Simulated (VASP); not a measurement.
# Lattice of Cu3Pt, functional by functional

Which functional gives which lattice for Cu3Pt? The starting structure is a measured crystal structure from the Crystallography Open Database. The first relaxation on each setting starts from this cell expanded by 3 % in volume.

Calculated with VASP 6.6.1; Kohn-Sham DFT with plane waves and PAW; PBEsol, LDA, PBE, PBEsol + D3(BJ), r2SCAN and r2SCAN + rVV10.

## 1. The structure

Symmetry: Pm-3m, No. 221, cubic system. The conventional cell has a = 3.710 Å, b = 3.710 Å, c = 3.710 Å, α = 90.00°, β = 90.00°, γ = 90.00°. Pt has 12 Cu at 2.62 Å nearest. Nearest to Cu lie 8 Cu at 2.62 Å and 4 Pt at 2.62 Å. Farther neighbours are not listed.

## 2. Relaxation with PBEsol

PBEsol restores the gradient expansion of exchange and is tuned for the cells of solids. This run starts from the cell of an earlier relaxation, which isn't shown; the restart sets up the plane waves anew.

The input, INCAR:

```
SYSTEM = Cu3Pt
PREC = Accurate
ENCUT = 450
EDIFF = 1E-06
NELM = 100
ISMEAR = 1
SIGMA = 0.15
LREAL = .FALSE.
ALGO = Normal
GGA = PS
NBANDS = 27
LASPH = .TRUE.
LORBIT = 11
LWAVE = .FALSE.
LCHARG = .FALSE.
KPAR = 8
IBRION = 2
NSW = 50
ISIF = 3
EDIFFG = -0.006
```

The input, POSCAR:

```
Cu3Pt
1.0
    3.6671169766      0.0000000000      0.0000000000
    0.0000000000      3.6671169766      0.0000000000
    0.0000000000      0.0000000000      3.6671169766
Pt Cu
1 3
Direct
    0.0000000000      0.0000000000      0.0000000000
    0.5000000000      0.5000000000      0.0000000000
    0.5000000000      0.0000000000      0.5000000000
    0.0000000000      0.5000000000      0.5000000000
```

The input, KPOINTS:

```
Automatic mesh
0
Gamma
10 10 10
0 0 0
```

PAW data sets: Pt and Cu (PBE family, release 64).

Command:

```sh
> mpirun -np 8 vasp_std
```

What it wrote:

```text
[banner, memory and clock lines left out]
running    8 mpi-ranks, on    1 nodes
 distrk:  each k-point on    1 cores,    8 groups
 distr:  one band on    1 cores,    1 groups

 POSCAR found type information on POSCAR PtCu
 POSCAR found :  2 types and       4 ions
|                                                                             |
|           W    W    AA    RRRRR   N    N  II  N    N   GGGG   !!!           |
|           W    W   A  A   R    R  NN   N  II  NN   N  G    G  !!!           |
|           W    W  A    A  R    R  N N  N  II  N N  N  G       !!!           |
|           W WW W  AAAAAA  RRRRR   N  N N  II  N  N N  G  GGG   !            |
|           WW  WW  A    A  R   R   N   NN  II  N   NN  G    G                |
|           W    W  A    A  R    R  N    N  II  N    N   GGGG   !!!           |
|                                                                             |
|     For optimal performance we recommend to set                             |
|       NCORE = 2 up to number-of-cores-per-socket                            |
|     NCORE specifies how many cores store one orbital (NPAR=cpu/NCORE).      |
|     This setting can greatly improve the performance of VASP for DFT.       |
|     The default, NCORE=1 might be grossly inefficient on modern             |
|     multi-core architectures or massively parallel machines. Do your        |
|     Unfortunately you need to use the default for GW and RPA                |
|     calculations (for HF NCORE is supported but not extensively tested      |
|     yet).                                                                   |
|                                                                             |

|                                                                             |
|               ----> ADVICE to this user running VASP <----                  |
|                                                                             |
|     You enforced a specific xc type in the INCAR file but a different       |
|     [... a line on the potential file left out ...]
|     I HOPE YOU KNOW WHAT YOU ARE DOING!                                     |
|                                                                             |

 LDA part: xc-table for (Slater+PW92), standard interpolation
 POSCAR, INCAR and KPOINTS ok, starting setup
 FFT: planning ... GRIDC
 FFT: planning ... GRID_SOFT
 FFT: planning ... GRID
 WAVECAR not read
 entering main loop
       N       E                     dE             d eps       ncg     rms          rms(c)
DAV:   1     0.328268035636E+03    0.32827E+03   -0.17722E+04  3144   0.228E+03
DAV:   2     0.727073633000E+01   -0.32100E+03   -0.30954E+03  3048   0.406E+02
DAV:   3    -0.231951365371E+02   -0.30466E+02   -0.28935E+02  3473   0.162E+02
DAV:   4    -0.241491125505E+02   -0.95398E+00   -0.94816E+00  4125   0.330E+01
DAV:   5    -0.241641043390E+02   -0.14992E-01   -0.14989E-01  4482   0.332E+00    0.199E+01
DAV:   6    -0.238492391101E+02    0.31487E+00   -0.45075E+01  3327   0.178E+02    0.125E+01
DAV:   7    -0.204810624503E+02    0.33682E+01   -0.17889E+01  3879   0.103E+02    0.372E+00
DAV:   8    -0.204509795040E+02    0.30083E-01   -0.75883E-01  4054   0.834E+00    0.193E+00
DAV:   9    -0.204267392183E+02    0.24240E-01   -0.72320E-02  4903   0.364E+00    0.417E-01
DAV:  10    -0.204246319935E+02    0.21072E-02   -0.13911E-02  4282   0.144E+00    0.227E-01
DAV:  11    -0.204240879886E+02    0.54400E-03   -0.20395E-03  3988   0.122E+00    0.715E-02
DAV:  12    -0.204240518668E+02    0.36122E-04   -0.49108E-04  3890   0.225E-01    0.250E-02
DAV:  13    -0.204240487708E+02    0.30960E-05   -0.32591E-05  3727   0.112E-01    0.107E-02
DAV:  14    -0.204240466420E+02    0.21288E-05   -0.49053E-06  3146   0.252E-02    0.505E-03
DAV:  15    -0.204240467724E+02   -0.13037E-06   -0.24188E-06  2349   0.176E-02
   1 F= -.20424047E+02 E0= -.20424362E+02  d E =-.204240E+02
 curvature:   0.00 expect dE= 0.000E+00 dE for cont linesearch  0.000E+00
 trial: gam= 0.00000 g(F)=  0.000E+00 g(S)=  0.113E-04 ort = 0.000E+00 (trialstep = 0.100E+01)
 search vector abs. value=  0.113E-04
 reached required accuracy - stopping structural energy minimisation
```

Elapsed: 7.4 s, on 8 MPI ranks of Intel Xeon Platinum 8488C (Sapphire Rapids), shared host; peak memory 1.6 GiB.

Lines that name or quote the potential files are left out of all logs, and their timing lines are given in words.

From OUTCAR (step 2):

```text
ion  position               nearest neighbor table
   1  0.000  0.000  0.000-   2 2.59   3 2.59   4 2.59   3 2.59   4 2.59   2 2.59   4 2.59   4 2.59
                             2 2.59   3 2.59   3 2.59   2 2.59
   2  0.500  0.500  0.000-   1 2.59   3 2.59   4 2.59   3 2.59   4 2.59   1 2.59   3 2.59   3 2.59
                             1 2.59   4 2.59   4 2.59   1 2.59
   3  0.500  0.000  0.500-   1 2.59   2 2.59   4 2.59   1 2.59   2 2.59   2 2.59   4 2.59   2 2.59
                             1 2.59   4 2.59   1 2.59   4 2.59
   4  0.000  0.500  0.500-   1 2.59   2 2.59   3 2.59   1 2.59   2 2.59   1 2.59   3 2.59   1 2.59
                             2 2.59   3 2.59   2 2.59   3 2.59

  LATTYP: Found a simple cubic cell.
 ALAT       =     3.6671169766

 Subroutine GETGRP returns: Found 48 space group operations
 (whereof 48 operations were pure point group operations)

The static configuration has the point symmetry O_h .

 Found     56 irreducible k-points:

   k-points           NKPTS =     56   k-points in BZ     NKDIM =     56   number of bands    NBANDS=     27

   dimension x,y,z NGX =    28 NGY =   28 NGZ =   28
   dimension x,y,z NGXF=    56 NGYF=   56 NGZF=   56

   ENCUT  =  450.0 eV  33.07 Ry    5.75 a.u.   6.34  6.34  6.34*2*pi/ulx,y,z

   NELECT =      43.0000    total number of electrons

 k-points in reciprocal lattice and weights: Automatic mesh
   0.00000000  0.00000000  0.00000000       0.001
   0.10000000  0.00000000  0.00000000       0.006
   0.20000000  0.00000000  0.00000000       0.006
   0.30000000  0.00000000  0.00000000       0.006
   0.40000000  0.00000000  0.00000000       0.006
   0.50000000  0.00000000  0.00000000       0.003
   0.10000000  0.10000000  0.00000000       0.012
   0.20000000  0.10000000  0.00000000       0.024
   0.30000000  0.10000000  0.00000000       0.024
[...]
0.50000000  0.50000000  0.40000000       0.006
   0.50000000  0.50000000  0.50000000       0.001

 average (electrostatic) potential at core
       1 -64.9048       2 -62.1474       3 -62.1474       4 -62.1474

 E-fermi :   8.4479

 k-point     1 :       0.0000    0.0000    0.0000
  band No.  band energies     occupation
    ...
     17       7.8309      2.00000
     18       7.8309      2.00000
     19       8.4141      1.37064
     20       8.4141      1.37064
     21       8.4141      1.37063
     22      10.3231     -0.00000
     23      10.3231     -0.00000
     24      10.3231     -0.00000
     25      15.8373      0.00000
     26      17.6968      0.00000
    ...

 k-point     2 :       0.1000    0.0000    0.0000
  band No.  band energies     occupation
    ...
     17       7.7448      2.00000
     18       7.7850      2.00000
     19       8.0977      2.00469
     20       8.0977      2.00469
     21       8.4090      1.42312
     22       9.7235     -0.00000
     23      10.8080     -0.00000
     24      10.8080     -0.00000
     25      16.1543      0.00000
     26      17.5540      0.00000
    ...

 k-point     3 :       0.2000    0.0000    0.0000
  band No.  band energies     occupation
    ...
     17       7.4601      2.00000
     18       7.6165      2.00000
     19       7.6165      2.00000
     20       7.6686      2.00000
     21       8.3959      1.54904
     22       8.5543      0.07352
     23      11.8096      0.00000
     24      11.8096      0.00000
     25      16.4879      0.00000
     26      17.1996      0.00000
    ...

  Total       -0.0176998     -0.0176998     -0.0176998     -0.0000000     -0.0000000      0.0000000
  in kB       -0.5750498     -0.5750498     -0.5750498     -0.0000000     -0.0000000      0.0000000
  external PRESSURE =      -0.5750498 kB  Pullay stress =       0.0000000 kB

  energy-cutoff  :      450.00
  volume of cell :       49.31
      direct lattice vectors                 reciprocal lattice vectors
     3.667116977  0.000000000  0.000000000     0.272693783  0.000000000  0.000000000
     0.000000000  3.667116977  0.000000000     0.000000000  0.272693783  0.000000000
     0.000000000  0.000000000  3.667116977     0.000000000  0.000000000  0.272693783

 POSITION                                       TOTAL-FORCE (eV/Angst)
 -----------------------------------------------------------------------------------
      0.00000      0.00000      0.00000         0.000000      0.000000      0.000000
      1.83356      1.83356      0.00000         0.000000      0.000000      0.000000
      1.83356      0.00000      1.83356         0.000000      0.000000      0.000000
      0.00000      1.83356      1.83356         0.000000      0.000000      0.000000
 -----------------------------------------------------------------------------------
    total drift:                                0.000000      0.000000      0.000000

  FREE ENERGIE OF THE ION-ELECTRON SYSTEM (eV)
  ---------------------------------------------------
  free  energy   TOTEN  =       -20.4240467724 eV

  energy  without entropy=      -20.4249925797  energy(sigma->0) =      -20.42436204

 reached required accuracy - stopping structural energy minimisation

 total charge
# of ion       s       p       d       tot
------------------------------------------
    1        0.688   0.587   8.153   9.427
    2        0.443   0.405   9.182  10.029
    3        0.443   0.405   9.182  10.029
    4        0.443   0.405   9.182  10.029
--------------------------------------------------
tot          2.016   1.801  35.698  39.515

[... 3 further parts left out ...]
```

This run has no spin polarisation. Its electron count is odd, so without a moment it is a metal by construction. The PAW data sets were made with PBE, which is usual practice but a small mismatch for other functionals. The run keeps the 48 symmetry operations of its start, so it cannot find a distortion of lower symmetry.

With PBEsol the relaxed cell holds 12.329 Å³ an atom, -3.43 % against the measured cell, with a = 3.667 Å.

## 3. Relaxation with LDA

LDA, the lowest rung, knows the local density alone. This run starts from the cell of an earlier relaxation, which isn't shown; the restart sets up the plane waves anew.

INCAR, as its differences from that of step 2:

```diff
@@ -9,3 +9,3 @@
 ALGO = Normal
-GGA = PS
+GGA = CA
 NBANDS = 27
```

The input, POSCAR:

```
Cu3Pt
1.0
    3.6320861507      0.0000000000      0.0000000000
    0.0000000000      3.6320861507      0.0000000000
    0.0000000000      0.0000000000      3.6320861507
Pt Cu
1 3
Direct
    0.0000000000      0.0000000000      0.0000000000
    0.5000000000      0.5000000000      0.0000000000
    0.5000000000      0.0000000000      0.5000000000
    0.0000000000      0.5000000000      0.5000000000
```

KPOINTS is that of step 2.

The projector-augmented-wave data sets are Pt and Cu (LDA family, release 64).

Command:

```sh
> mpirun -np 8 vasp_std
```

What it wrote:

```text
[banner, memory and clock lines left out]
running    8 mpi-ranks, on    1 nodes
[...]
[... a notice as in an earlier step ...]

 LDA part: xc-table for (Slater(with rela. corr.)+CA(PZ))
 , standard interpolation
 POSCAR, INCAR and KPOINTS ok, starting setup
[...]
entering main loop
       N       E                     dE             d eps       ncg     rms          rms(c)
DAV:   1     0.325417277220E+03    0.32542E+03   -0.17874E+04  3240   0.236E+03
DAV:   2     0.611261092733E+01   -0.31930E+03   -0.30841E+03  3036   0.410E+02
DAV:   3    -0.246118055382E+02   -0.30724E+02   -0.29243E+02  3477   0.166E+02
DAV:   4    -0.255715112437E+02   -0.95971E+00   -0.95405E+00  4300   0.337E+01
[...]
DAV:  13    -0.221579707109E+02    0.18162E-05   -0.28824E-05  3811   0.104E-01    0.106E-02
DAV:  14    -0.221579689024E+02    0.18085E-05   -0.41351E-06  2693   0.267E-02    0.539E-03
DAV:  15    -0.221579687931E+02    0.10931E-06   -0.42595E-06  2662   0.231E-02
   1 F= -.22157969E+02 E0= -.22158136E+02  d E =-.221580E+02
[...]
N       E                     dE             d eps       ncg     rms          rms(c)
DAV:   1    -0.221586817997E+02   -0.71290E-03   -0.10910E-02  3335   0.213E+00    0.218E-01
DAV:   2    -0.221582612532E+02    0.42055E-03   -0.53325E-03  3245   0.201E+00    0.101E-01
DAV:   3    -0.221580353163E+02    0.22594E-03   -0.16476E-03  3579   0.124E+00    0.565E-02
DAV:   4    -0.221580008598E+02    0.34457E-04   -0.86788E-05  4616   0.230E-01    0.274E-02
DAV:   5    -0.221579913061E+02    0.95538E-05   -0.25462E-05  4575   0.106E-01    0.694E-03
DAV:   6    -0.221579904764E+02    0.82966E-06   -0.38035E-06  2508   0.318E-02
   2 F= -.22157990E+02 E0= -.22158154E+02  d E =-.216833E-04
[...]
trial-energy change:   -0.000022  1 .order   -0.000022   -0.000024   -0.000020
 step:   4.0000(harm=  5.9455)  dis= 0.00000  next Energy=   -22.158041 (dE=-0.727E-04)
 reached required accuracy - stopping structural energy minimisation
```

Run time: 9.2 s. Hardware: 8 MPI ranks; peak memory 1.5 GiB.

OUTCAR, selected parts (step 3):

```text
  Total       -0.0216255     -0.0216255     -0.0216255      0.0000000      0.0000000      0.0000000
  in kB       -0.7237979     -0.7237979     -0.7237979      0.0000000      0.0000000      0.0000000
  external PRESSURE =      -0.7237979 kB  Pullay stress =       0.0000000 kB

 POSITION                                       TOTAL-FORCE (eV/Angst)
 -----------------------------------------------------------------------------------
      0.00000      0.00000      0.00000        -0.000000     -0.000000      0.000000
      1.81547      1.81547     -0.00000        -0.000000     -0.000000      0.000000
      1.81547      0.00000      1.81547        -0.000000      0.000000      0.000000
      0.00000      1.81547      1.81547         0.000000      0.000000      0.000000
 -----------------------------------------------------------------------------------
    total drift:                                0.000000      0.000000      0.000000

  FREE ENERGIE OF THE ION-ELECTRON SYSTEM (eV)
  ---------------------------------------------------
  free  energy   TOTEN  =       -22.1579904764 eV

  energy  without entropy=      -22.1584823165  energy(sigma->0) =      -22.15815442

[... 2 parts as in an earlier step ...]

[... 2 further parts left out ...]
[key lines of the parts left out:]
E-fermi :   8.8642
```

With LDA the relaxed cell holds 11.967 Å³ an atom, -6.26 % against the measured cell, with a = 3.631 Å. That is -2.93 % from PBEsol.

## 4. Relaxation with PBE

PBE, the usual starting point, adds the gradient of the density. This run starts from the cell of an earlier relaxation, which isn't shown; the restart sets up the plane waves anew.

INCAR, as its differences from that of step 3:

```diff
@@ -9,3 +9,3 @@
 ALGO = Normal
-GGA = CA
+GGA = PE
 NBANDS = 27
```

The input, POSCAR:

```
Cu3Pt
1.0
    3.7265091674      0.0000000000      0.0000000000
    0.0000000000      3.7265091674      0.0000000000
    0.0000000000      0.0000000000      3.7265091674
Pt Cu
1 3
Direct
    0.0000000000      0.0000000000      0.0000000000
    0.5000000000      0.5000000000      0.0000000000
    0.5000000000      0.0000000000      0.5000000000
    0.0000000000      0.5000000000      0.5000000000
```

KPOINTS is that of step 3.

PAW data sets: Pt and Cu (PBE family, release 64).

Command:

```sh
> mpirun -np 8 vasp_std
```

What it wrote:

```text
[banner, memory and clock lines left out]
running    8 mpi-ranks, on    1 nodes
[...]
[... a notice as in an earlier step ...]

 LDA part: xc-table for (Slater+PW92), standard interpolation
 POSCAR, INCAR and KPOINTS ok, starting setup
[...]
entering main loop
       N       E                     dE             d eps       ncg     rms          rms(c)
DAV:   1     0.327319564118E+03    0.32732E+03   -0.17911E+04  3168   0.227E+03
DAV:   2     0.108814158130E+02   -0.31644E+03   -0.30520E+03  3054   0.402E+02
DAV:   3    -0.199696537876E+02   -0.30851E+02   -0.29350E+02  3529   0.161E+02
DAV:   4    -0.209032148891E+02   -0.93356E+00   -0.92718E+00  4140   0.319E+01
[...]
DAV:  13    -0.178404910689E+02    0.40808E-05   -0.35689E-05  3764   0.101E-01    0.134E-02
DAV:  14    -0.178404873858E+02    0.36831E-05   -0.79229E-06  3646   0.384E-02    0.563E-03
DAV:  15    -0.178404879881E+02   -0.60228E-06   -0.31513E-06  2521   0.191E-02
   1 F= -.17840488E+02 E0= -.17840964E+02  d E =-.178405E+02
[...]
reached required accuracy - stopping structural energy minimisation
```

The job ended after 8.2 s (8 MPI ranks; peak memory 1.6 GiB; 61 s of CPU time).

OUTCAR, selected parts (step 4):

```text
  Total        0.0011383      0.0011383      0.0011383     -0.0000000     -0.0000000     -0.0000000
  in kB        0.0352413      0.0352413      0.0352413     -0.0000000     -0.0000000     -0.0000000
  external PRESSURE =       0.0352413 kB  Pullay stress =       0.0000000 kB

 POSITION                                       TOTAL-FORCE (eV/Angst)
 -----------------------------------------------------------------------------------
      0.00000      0.00000      0.00000         0.000000      0.000000      0.000000
      1.86325      1.86325      0.00000         0.000000      0.000000      0.000000
      1.86325      0.00000      1.86325         0.000000      0.000000      0.000000
      0.00000      1.86325      1.86325         0.000000      0.000000      0.000000
 -----------------------------------------------------------------------------------
    total drift:                                0.000000      0.000000      0.000000

  FREE ENERGIE OF THE ION-ELECTRON SYSTEM (eV)
  ---------------------------------------------------
  free  energy   TOTEN  =       -17.8404879881 eV

  energy  without entropy=      -17.8419175075  energy(sigma->0) =      -17.84096449

[... 2 parts as in an earlier step ...]

[... 2 further parts left out ...]
[key lines of the parts left out:]
E-fermi :   7.9544
```

With PBE the relaxed cell holds 12.937 Å³ an atom, +1.34 % against the measured cell, with a = 3.727 Å. That is +4.94 % from PBEsol.

(Continued in part 2 of 2.)

[Lines on the potential files, build, host, timing and source positions are cut from VASP's logs without a mark.]

[Logs are printed without paths, hosts, clocks, repeated set-up lines and the standing remarks that a program may print on its own settings, such as how far it seeks lower states.]

[Hosts, paths, dates, database ids (printed as entryN), source tags and the programs' standing remarks are cut or masked in the printed files.]
